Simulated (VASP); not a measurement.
**Mg2BiCl: structure and properties in VASP**

What structure does Mg2BiCl take at this level, and what are its properties? The steps: rough relaxation of the start cell, full relaxation (revPBE + D4), second relaxation, single point with fields (revPBE + D4), band structure (revPBE + D4), density of states (revPBE + D4), electric field gradients (revPBE + D4) and a single point (revPBE + D4), changed input. The cell is invented: it takes the structure of a Materials Project entry for Mg2NCl (space group 166 there), with some of its atoms replaced by other elements, volume scaled by an estimate. It may not be a known or stable phase. Left out of this account: 1 further run (dielectric: a response that the mesh can't converge at so small a gap). The atoms of the start are displaced at random from the sites of a R-3m cell.

Main program and level: VASP 6.6.1; revPBE with D4; plane waves and PAW (Bi_d, Cl, Mg); invented cell.

Most raw output is cut from this account.

## 1. Starting point

Before any relaxation, the start is as follows. The structure is triclinic, space group P1 (No. 1). Conventional cell: a = 3.569 Å, b = 3.569 Å, c = 6.772 Å, α = 74.72°, β = 74.72°, γ = 60.00°. Nearest to Bi lie 6 Mg at 2.32 to 2.35 Å. Cl has 6 Mg at 2.95 to 2.99 Å nearest. Nearest to Mg lie 3 Bi at 2.32 to 2.35 Å and 3 Cl at 2.95 to 2.99 Å and 3 Mg at 2.97 to 3.00 Å. Mg has 3 Bi at 2.32 to 2.33 Å and 3 Cl at 2.97 to 2.98 Å and 3 Mg at 2.97 to 3.00 Å nearest. It derives from Mg2NCl. it takes the structure of a Materials Project entry for Mg2NCl (space group 166 there), with some of its atoms replaced by other elements, volume scaled by an estimate. Farther neighbours and most contacts between anions are not listed.

As a file:

```xyz
4
Lattice="1.7844 1.0302 6.4504 -1.7844 1.0302 6.4504 0.0000 -2.0605 6.4504" Properties=species:S:1:pos:R:3 pbc="T T T"
Bi   -0.0024   -0.0129    9.6646
Cl   -0.0178   -0.0105   -0.0081
Mg    0.0173   -0.0042    4.3034
Mg   -0.0046   -0.0107   15.0402
```

## 2. Rough relaxation of the start cell

The start is only an estimate, so a cheap relaxation brings it near a minimum before any careful run. revPBE by itself binds more weakly than PBE and expands cells; dispersion terms fitted to it are the larger for that. A dispersion term adds the long-range attraction that semilocal functionals lack. D4 lets the coefficients depend on atomic charges too.

Contents of INCAR:

```
SYSTEM = Mg2BiCl
PREC = Normal
ENCUT = 400
EDIFF = 1E-05
NELM = 60
ISMEAR = 0
SIGMA = 0.05
LREAL = .FALSE.
ALGO = Fast
GGA = RE
IVDW = 13
NBANDS = 19
LORBIT = 11
LWAVE = .FALSE.
LCHARG = .FALSE.
KPAR = 2
IBRION = 2
NSW = 40
ISIF = 3
EDIFFG = -0.04
```

Contents of POSCAR:

```
Mg2BiCl
1.0
    1.7844420000      1.0302480000      6.4504000000
   -1.7844420000      1.0302480000      6.4504000000
    0.0000000000     -2.0604960000      6.4504000000
Bi Cl Mg
1 1 2
Direct
    0.4966840000      0.4980040000      0.5036020000
   -0.0071120000      0.0028740000      0.0029850000
    0.2265670000      0.2168560000      0.2237290000
    0.7741870000      0.7767830000      0.7806990000
```

Contents of KPOINTS:

```
Automatic mesh
0
Gamma
5 5 5
0 0 0
```

Potentials, in the order of the species: Bi_d, Cl and Mg (PBE family, release 64).

The run is started by

```sh
$ mpirun -np 2 vasp_std
```

The job ended after 2.3 min (2 MPI ranks of Intel Xeon 6975P-C (Granite Rapids), shared host; peak memory 0.49 GiB; 4.6 min of CPU time).

The gap is read on the k-mesh alone, so it is an upper bound where the band edges lie off the mesh. The gap is under twice the smearing width, so the edge states are partly filled and the run can't tell a small gap from a semimetal. This relaxation is a rough one on cheap settings, only to bring the start near its minimum. The PAW data sets were made with PBE, which is usual practice but a small mismatch for other functionals. After so large a change of volume the plane waves of the start cell no longer fit, so the final stress carries a basis-set error.

Relaxation path:

```
step  energy less that of the first step (eV)  largest force (eV/Å)  pressure (GPa)  volume (Å³)
   1                                   0.0000                7.0046           54.16        71.15
   2                                  -4.7166                0.4810           -8.06       151.25
   3                                  -6.0899                0.5081           -0.81       110.89
   4                                  -6.0902                0.4429           -1.35       112.02
   5                                  -6.1702                0.4014           -0.94       109.36
   6                                  -6.2676                0.3365            0.22       103.24
   7                                  -6.2733                0.3229            0.72       101.22
   8                                  -6.2874                0.1186           -0.31       102.77
   9                                  -6.2875                0.1016           -0.38       102.92
  10                                  -6.2925                0.0564           -0.12       102.01
  11                                  -6.2936                0.0444            0.05       101.41
  12                                  -6.2936                0.0440            0.04       101.33
  13                                  -6.2936                0.0480            0.06       101.18
  14                                  -6.2936                0.0426            0.10       101.27
  15                                  -6.2936                0.0420            0.07       101.30
  16                                  -6.2940                0.0380            0.00       101.47
```

```
     cell as run  before  after   change
           a (Å)   6.772  6.693   -1.2 %
           b (Å)   6.772  6.719   -0.8 %
           c (Å)   6.772  6.714   -0.9 %
           α (°)   30.56  37.84  +23.8 %
           β (°)   30.56  37.66  +23.2 %
           γ (°)   30.56  37.71  +23.4 %
volume (Å³/atom)   17.79  25.37  +42.6 %
```

The atoms that moved most (Å, as changes of fractional coordinates times the final cell):

```
atom      dx      dy      dz  length
 Mg4   0.000  -0.003  -0.349   0.350
 Mg3   0.003  -0.001   0.346   0.346
 Cl2  -0.012  -0.001   0.000   0.012
 Bi1   0.009   0.005   0.004   0.011
```

Final coordinates:

```xyz
4
Lattice="2.1446 1.2393 6.2173 -2.1897 1.2559 6.2268 -0.0082 -2.5145 6.2252" Properties=species:S:1:pos:R:3 pbc="T T T"
Bi   -0.0203   -0.0206    9.3280
Cl   -0.0336   -0.0136   -0.0079
Mg    0.0121   -0.0106    4.4974
Mg   -0.0469   -0.0307   14.1607
```

Numbers from this step:

```
electrons                       : 26
bands                           : 19
irreducible k-points            : 63
symmetry operations             : 1
free energy (TOTEN)             : -11.65 eV
energy at zero smearing         : -11.65 eV
Fermi energy                    : 4.931 eV
pressure                        : -0.002588 GPa
metallic                        : no
valence top at k                : 0.2, 0.2, 0.2
conduction bottom at k          : 0, 0, 0
least direct gap at k           : 0, 0, 0
SCF cycles over all ionic steps : 114
gap on the k-mesh               : 0.03860 eV
least direct gap on the k-mesh  : 0.06100 eV
```

It ends with a largest force of 0.038 eV/Å and a pressure of 0.00 GPa.

## 3. Full relaxation (revPBE + D4)

Properties are meant for the cell that this level of theory prefers, so cell and atoms are relaxed first (ISIF = 3) until forces and stress are small; EDIFFG sets the threshold.

Contents of INCAR:

```
SYSTEM = Mg2BiCl
PREC = Accurate
ENCUT = 400
EDIFF = 1E-06
NELM = 100
ISMEAR = 0
SIGMA = 0.05
LREAL = .FALSE.
ALGO = Normal
GGA = RE
IVDW = 13
NBANDS = 19
LORBIT = 11
LWAVE = .FALSE.
LCHARG = .FALSE.
KPAR = 2
IBRION = 2
NSW = 60
ISIF = 3
EDIFFG = -0.01
```

Contents of POSCAR:

```
Mg2BiCl
1.0
    2.1445815225      1.2392769753      6.2173306043
   -2.1896761620      1.2558940983      6.2267948685
   -0.0081557375     -2.5144765418      6.2251623071
Bi Cl Mg
1 1 2
Direct
    0.4996285373      0.4967478221      0.5025618404
    0.9899855876      0.0055068105      0.0032219081
    0.2458681598      0.2343768052      0.2424534334
    0.7548437152      0.7578855622      0.7627778182
```

Contents of KPOINTS:

```
Automatic mesh
0
Gamma
6 6 6
0 0 0
```

The run is started by

```sh
$ mpirun -np 2 vasp_std
```

Wall time 34 min (2 MPI ranks); peak memory 0.97 GiB.

The relaxation used up its NSW steps before forces and stress met EDIFFG.

## 4. Second relaxation

The basis stayed that of the start cell while the cell moved. A rerun from the cell reached resets it; the error of the finite cutoff stays. The mesh changes with the cell too.

INCAR is that of step 3.

Contents of POSCAR:

```
Mg2BiCl
1.0
    0.7897494404      0.4494017327      6.7524128282
   -3.5064827775      0.6157206945      7.6558453345
   -1.1984347667     -3.3737152754      7.6488265455
Bi Cl Mg
1 1 2
Direct
    0.5517147716      0.4683598711      0.4743410188
    0.8525761000      0.0904411683      0.0867701137
    0.4592726097      0.1067704393      0.1116846054
    0.6267625185      0.8289455213      0.8382192622
```

Contents of KPOINTS:

```
Automatic mesh
0
Gamma
7 6 6
0 0 0
```

The run is started by

```sh
$ mpirun -np 2 vasp_std
```

Run time: 27 min. Hardware: 2 MPI ranks; peak memory 1.2 GiB; 53 min of CPU time.

The steps of the relaxation (22 of 29):

```
step  energy less that of the first step (eV)  largest force (eV/Å)  pressure (GPa)  volume (Å³)
   1                                   0.0000                0.0244            0.33       116.91
   2                                  -0.0026                0.0263            0.03       117.92
   4                                  -0.0051                0.0556           -0.10       118.60
   5                                  -0.0068                0.0896            0.05       118.44
   6                                  -0.0068                0.0964            0.08       118.40
   8                                  -0.0096                0.0887           -0.01       119.06
   9                                  -0.0097                0.0911           -0.03       119.21
  10                                  -0.0112                0.0880           -0.01       119.34
  12                                  -0.0190                0.0912            0.17       120.47
  13                                  -0.0221                0.0713           -0.07       121.72
  14                                  -0.0228                0.0673           -0.23       122.61
  16                                  -0.0248                0.0576            0.01       122.38
  17                                  -0.0255                0.0407            0.04       122.37
  18                                  -0.0255                0.0449            0.05       122.37
  20                                  -0.0263                0.0544           -0.09       123.40
  21                                  -0.0266                0.0466           -0.08       123.42
  22                                  -0.0271                0.0545            0.00       123.46
  24                                  -0.0276                0.0205            0.03       123.52
  25                                  -0.0278                0.0155            0.01       123.67
  26                                  -0.0278                0.0130           -0.01       123.88
  28                                  -0.0279                0.0104            0.01       123.85
  29                                  -0.0280                0.0070            0.01       123.90
```

```
     cell as run  before  after   change
           a (Å)   6.813  7.286   +6.9 %
           b (Å)   8.443  9.413  +11.5 %
           c (Å)   8.445  9.413  +11.5 %
           α (°)   31.67  28.11  -11.2 %
           β (°)   31.26  27.63  -11.6 %
           γ (°)   31.20  27.63  -11.5 %
volume (Å³/atom)   29.23  30.97   +6.0 %
```

The atoms that moved most (Å, as changes of fractional coordinates times the final cell):

```
atom      dx      dy      dz  length
 Mg4  -0.154  -0.076   0.199   0.263
 Cl2   0.087   0.031  -0.193   0.214
 Mg3   0.112   0.066  -0.047   0.139
 Bi1  -0.045  -0.021   0.040   0.064
```

Final coordinates:

```xyz
4
Lattice="0.3480 0.1903 7.2755 -3.9603 0.3319 8.5326 -1.6665 -3.6237 8.5263" Properties=species:S:1:pos:R:3 pbc="T T T"
Bi   -2.4980   -1.4795   12.0949
Cl   -0.1196   -0.0914    7.5212
Mg   -0.3368   -0.2155    5.1582
Mg   -4.6160   -2.7191   18.9794
```

This step gave:

```yaml
irreducible_k_points: 128
free_energy_toten: -12.10 eV
fermi_energy: 2.914 eV
pressure: 0.006579 GPa
valence_top_at_k: 0, 0, 0
scf_cycles_over_all_ionic_steps: 197
gap_on_the_k_mesh: 0.7847 eV
least_direct_gap_on_the_k_mesh: 0.7847 eV
```

It ends with a largest force of 0.007 eV/Å and a pressure of 0.01 GPa.

## 5. Single point with fields (revPBE + D4)

The relaxed cell gets a fresh self-consistent run, on a basis set for its own volume, to fix the density and to check the remaining stress.

Edit INCAR of step 4 so:

```diff
@@ -14,7 +14,5 @@
 LWAVE = .FALSE.
-LCHARG = .FALSE.
-KPAR = 2
-IBRION = 2
-NSW = 60
-ISIF = 3
-EDIFFG = -0.01
+LCHARG = .TRUE.
+ISIF = 2
+LELF = .TRUE.
+LVHAR = .TRUE.
```

Contents of POSCAR:

```
Mg2BiCl
1.0
    3.8650308500     -2.2862903600      0.0000000000
    3.8650308500      2.2862903600      0.0000000000
   -1.9854162900      0.0000000000      7.0105685200
Bi Cl Mg
1 1 2
Direct
    0.5196730490      0.5196730490      0.4975708890
    0.9228480680      0.9228480680      0.0078982370
    0.9065576030      0.9065576030      0.6774929980
    0.1398329160      0.1398329160      0.3128958760
```

Contents of KPOINTS:

```
Automatic mesh
0
Gamma
6 6 3
0 0 0
```

The cell reached was symmetrised within 0.01 Å before this step, which raises the operations from 1 to 2, which the run then keeps.

The run is started by

```sh
$ mpirun -np 2 vasp_std
```

The job ended after 14 s (2 MPI ranks; peak memory 0.36 GiB).

A gap read on the k-mesh alone can miss the band edges.

This step gave:

```yaml
scf_cycles: 14
bands: 20
irreducible_k_points: 34
symmetry_operations: 2
fermi_energy: 2.977 eV
pressure: 0.02737 GPa
valence_top_at_k: 0, 0, 0.3333
gap_on_the_k_mesh: 0.7741 eV
least_direct_gap_on_the_k_mesh: 0.7822 eV
```

Valence electrons inside each PAW sphere by angular momentum. Sphere charges, by row:

```
atom  s (e)  p (e)  d (e)  tot (e)
 Bi1  1.421  1.803  9.868    13.09
 Cl2  1.597  3.591      0    5.188
 Mg3   0.17  0.119  0.025    0.314
 Mg4  0.168  0.114  0.024    0.307
```

Electrostatic potential energy in the ac plane at fractional y = 0.907, with atoms of Cl and Mg within 0.2 Å of it. With pseudopotentials it is smooth inside the atoms' cores, unlike the true potential.

Ten even steps from '_' (-63 eV) to '@' (4 eV), each cell a mean:
```
..**@@@@@@@@@@@@@@@@%%..____
**%%@@@@@@@@@@@@@@@@%%++::--
%%@@@@@@@@@@@@@@@@@@@@%%%%%%
%%%%@@@@@@@@@@@@@@@@@@@@%%%%
##%%%%@@@@@@@@@@@@@@@@%%####
**##%%@@@@@@@@@@@@@@%%****++
**##%%@@@@@@@@@@@@%%##**++++
**##@@@@@@@@@@@@@@%%##**++++
##%%@@@@@@@@@@@@@@%%##******
%%@@@@@@@@@@@@@@@@@@%%%%##%%
@@@@@@@@@@@@@@@@@@@@@@@@@@@@
@@@@@@@@@@@@@@@@@@@@@@@@@@@@
@@@@@@@@@@@@@@@@@@@@@@@@@@@@
@@@@%%%%%%%%@@@@@@@@@@@@@@@@
@@@@%%%%%%%%@@@@@@@@@@@@@@@@
@@%%%%%%%%%%@@@@@@@@@@@@@@@@
@@%%%%%%%%%%@@@@@@@@@@@@@@@@
@@@@%%%%@@@@@@@@@@@@@@@@@@@@
%%%%@@@@@@@@@@@@@@@@@@@@@@%%
--##@@@@@@@@@@@@@@@@@@%%++--
__==%%@@@@@@@@@@@@@@@@++____
__==%%@@@@@@@@@@@@@@%%..____
```
Columns run along a (4.5 Å; values clipped at the 3rd and 97th percentile), rows up along c (7.3 Å). Atoms in or near the plane, at fractional coordinates: Cl at (0.92, 0.01), Mg at (0.91, 0.68).

ELF in the ac plane at fractional y = 0.907, with atoms of Cl and Mg within 0.2 Å of it. It is the smooth field of the valence electrons, not physical close to the nuclei.

Values, 22 rows by 14 columns, each cell a mean:
```
0.81 0.85 0.78 0.53 0.21 0.02 0.01 0.11 0.50 0.77 0.87 0.85 0.68 0.62
0.87 0.82 0.66 0.34 0.10 0.01 0.01 0.09 0.39 0.69 0.82 0.85 0.84 0.85
0.82 0.70 0.44 0.15 0.04 0.01 0.01 0.05 0.21 0.50 0.71 0.82 0.85 0.86
0.63 0.40 0.17 0.07 0.06 0.05 0.03 0.03 0.08 0.23 0.45 0.65 0.74 0.75
0.25 0.14 0.12 0.17 0.20 0.19 0.13 0.08 0.07 0.11 0.20 0.33 0.43 0.43
0.03 0.09 0.26 0.41 0.44 0.40 0.31 0.24 0.18 0.14 0.10 0.07 0.08 0.07
0.05 0.27 0.53 0.61 0.58 0.52 0.47 0.44 0.41 0.32 0.15 0.02 0.00 0.00
0.15 0.46 0.63 0.63 0.58 0.54 0.52 0.53 0.53 0.45 0.25 0.04 0.01 0.01
0.28 0.52 0.61 0.59 0.56 0.53 0.53 0.54 0.53 0.46 0.27 0.07 0.03 0.06
0.36 0.49 0.54 0.55 0.54 0.53 0.52 0.51 0.47 0.39 0.26 0.13 0.11 0.17
0.33 0.43 0.51 0.56 0.57 0.56 0.53 0.47 0.39 0.30 0.22 0.17 0.17 0.22
0.29 0.40 0.52 0.60 0.63 0.61 0.54 0.44 0.32 0.22 0.17 0.14 0.15 0.19
0.26 0.40 0.56 0.67 0.70 0.66 0.55 0.41 0.26 0.16 0.12 0.10 0.12 0.15
0.22 0.38 0.55 0.69 0.72 0.66 0.52 0.35 0.21 0.13 0.09 0.07 0.09 0.12
0.15 0.25 0.38 0.53 0.59 0.55 0.41 0.28 0.16 0.09 0.06 0.05 0.06 0.09
0.09 0.12 0.14 0.20 0.27 0.30 0.25 0.18 0.11 0.06 0.04 0.03 0.04 0.06
0.21 0.22 0.18 0.13 0.12 0.12 0.12 0.09 0.05 0.02 0.02 0.05 0.10 0.16
0.57 0.55 0.47 0.29 0.15 0.08 0.05 0.03 0.02 0.03 0.09 0.24 0.39 0.51
0.81 0.80 0.73 0.53 0.27 0.09 0.03 0.01 0.02 0.14 0.38 0.63 0.74 0.79
0.86 0.87 0.82 0.66 0.38 0.10 0.02 0.01 0.12 0.45 0.72 0.84 0.86 0.84
0.76 0.86 0.84 0.69 0.40 0.09 0.01 0.04 0.31 0.68 0.84 0.88 0.78 0.64
0.68 0.85 0.83 0.65 0.34 0.06 0.01 0.08 0.47 0.77 0.88 0.86 0.59 0.34
```
Columns run along a (4.5 Å), rows up along c (7.3 Å). Atoms in or near the plane, at fractional coordinates: Cl at (0.92, 0.01), Mg at (0.91, 0.68).

Valence density in the ac plane at fractional y = 0.907, with atoms of Cl and Mg within 0.2 Å of it. It is the smooth field of the valence electrons, not physical close to the nuclei.

Values in e/Å³, 22 rows by 14 columns, each cell a mean:
```
1.6 1.0 0.4 0.1 0.0 0.0 0.0 0.0 0.1 0.3 0.8 1.6 1.4 1.3
1.1 0.5 0.2 0.1 0.0 0.0 0.0 0.0 0.1 0.2 0.6 1.2 1.5 1.5
0.4 0.2 0.1 0.0 0.0 0.0 0.0 0.0 0.1 0.1 0.3 0.6 0.8 0.7
0.2 0.1 0.1 0.0 0.0 0.0 0.0 0.0 0.0 0.1 0.1 0.2 0.3 0.3
0.1 0.1 0.0 0.0 0.0 0.0 0.0 0.0 0.0 0.1 0.1 0.1 0.1 0.1
0.0 0.0 0.1 0.1 0.0 0.0 0.0 0.0 0.0 0.1 0.1 0.1 0.0 0.0
0.0 0.1 0.1 0.1 0.1 0.1 0.1 0.1 0.1 0.1 0.1 0.0 0.0 0.0
0.0 0.1 0.1 0.1 0.1 0.1 0.1 0.1 0.1 0.1 0.1 0.0 0.0 0.0
0.1 0.1 0.1 0.1 0.1 0.1 0.1 0.1 0.1 0.1 0.1 0.0 0.0 0.0
0.1 0.1 0.1 0.2 0.2 0.2 0.2 0.1 0.1 0.1 0.1 0.1 0.1 0.1
0.1 0.1 0.1 0.2 0.2 0.2 0.2 0.1 0.1 0.1 0.1 0.1 0.1 0.1
0.1 0.1 0.1 0.2 0.2 0.2 0.1 0.1 0.1 0.1 0.1 0.1 0.1 0.1
0.1 0.1 0.1 0.2 0.2 0.2 0.1 0.1 0.1 0.1 0.0 0.0 0.0 0.1
0.1 0.1 0.1 0.1 0.1 0.1 0.1 0.1 0.1 0.0 0.0 0.0 0.0 0.0
0.1 0.1 0.1 0.1 0.1 0.1 0.1 0.1 0.0 0.0 0.0 0.0 0.0 0.0
0.1 0.1 0.1 0.1 0.1 0.1 0.0 0.0 0.0 0.0 0.0 0.0 0.0 0.0
0.1 0.1 0.1 0.1 0.1 0.0 0.0 0.0 0.0 0.0 0.0 0.0 0.0 0.1
0.2 0.2 0.1 0.1 0.1 0.0 0.0 0.0 0.0 0.0 0.0 0.1 0.1 0.2
0.6 0.5 0.3 0.1 0.1 0.0 0.0 0.0 0.0 0.0 0.1 0.2 0.4 0.5
1.4 1.0 0.5 0.2 0.1 0.0 0.0 0.0 0.0 0.1 0.2 0.6 1.1 1.4
1.6 1.3 0.6 0.2 0.1 0.0 0.0 0.0 0.0 0.2 0.5 1.2 1.5 1.3
1.5 1.3 0.6 0.2 0.1 0.0 0.0 0.0 0.1 0.2 0.7 1.6 1.1 0.5
```
Columns run along a (4.5 Å), rows up along c (7.3 Å). Atoms in or near the plane, at fractional coordinates: Cl at (0.92, 0.01), Mg at (0.91, 0.68).

The pressure is 0.03 GPa and the largest force 0.006 eV/Å.

(Continued in part 2 of 2.)

[Lines on the potential files, build, host, timing and source positions are cut from VASP's logs without a mark.]

[Logs are printed without paths, hosts, clocks, repeated set-up lines and the standing remarks that a program may print on its own settings, such as how far it seeks lower states.]

[Hosts, paths, dates, database ids (printed as entryN), source tags and the programs' standing remarks are cut or masked in the printed files.]

[A measured line is paired with the nearest computed mode of its activity, which favours agreement.]

[In band tables of VASP the shares of atoms and orbitals are scaled to a sum of 1 inside the atoms' spheres.]
